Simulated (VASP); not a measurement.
# VCrC₂: DFT+U ground state, by Hubbard U and LDAUTYPE

VCrC₂, R-3m (no. 166), 4 atoms in the cell.

| Hubbard U (eV) | LDAUTYPE | Hund's J (eV) | Form of DFT+U | Gap (eV) | Largest site moment (muB) | Time (s) |
|---|---|---|---|---|---|---|
| Cr shell d, U 5.5, V shell d, U 5.5 | 1 | 0.5 | Liechtenstein, U + J and J | 0.00 | 2.77 | 203 |
| Cr shell d, U 5, V shell d, U 5 | 1 | – | Liechtenstein, J = 0 | 0.00 | 2.81 | 159 |
| Cr shell d, U 5.5, V shell d, U 5.5 | 2 | 0.5 | Dudarev, U + J and J | 0.00 | 2.81 | 155 |
| Cr shell d, U 5, V shell d, U 5 | 2 | – | Dudarev, U alone | 0.00 | 2.81 | 154 |
| Cr shell d, U 5, V shell d, U 5 | 2 | – | Dudarev, U alone, symmetry off and atoms nudged | 0.00 | 2.80 | 1478 |
| Cr shell d, U 5.5, V shell d, U 5.5 | 4 | 0.5 | type 4, U + J and J | 0.00 | 2.36 | 138 |
| – | – | – | none | 0.00 | 0.91 | 156 |

Limits: The cell is the same for all forms and was relaxed for none; total energies under different U or different forms can't be compared; one set of starting moments was run, so another spin state or magnetic order may lie lower.

## Input of the first row

INCAR:
```
ALGO = Normal
AMIX = 0.2
AMIX_MAG = 0.8
BMIX = 1E-4
BMIX_MAG = 1E-4
EDIFF = 1E-6
ENCUT = 520
GGA = PE
ISIF = 2
ISMEAR = 0
ISPIN = 2
LASPH = True
LCHARG = False
LDAU = True
LDAUJ = 0.5 0.5 0
LDAUL = 2 2 -1
LDAUPRINT = 1
LDAUTYPE = 1
LDAUU = 5.5 5.5 0
LMAXMIX = 4
LORBIT = 11
LREAL = False
LWAVE = False
MAGMOM = 4 -3 0 0
NELM = 200
PREC = Accurate
SIGMA = 0.05
```

KPOINTS:
```
k-points
0
Gamma
  9 9 9
```

POSCAR:
```
VCrC2
1.0
    1.4606320425      0.8432963029      4.7393853233
   -1.4606320425      0.8432963029      4.7393853233
    0.0000000000     -1.6865926058      4.7393853233
Cr V C
1 1 2
Direct
    0.5000000000      0.5000000000      0.5000000000
    0.0000000000      0.0000000000      0.0000000000
    0.2487590000      0.2487590000      0.2487590000
    0.7512410000      0.7512410000      0.7512410000
```

Commands:
```
cat potpaw_PBE.64/Cr_pv/POTCAR potpaw_PBE.64/V_sv/POTCAR potpaw_PBE.64/C/POTCAR > POTCAR
mpirun -np 4 vasp_std > vasp.out
```

VASP 6.6.1 took 203 s on 4 cores (Intel Xeon Platinum 8259CL @ 2.50GHz (Skylake/Cascade Lake)), a shared host.
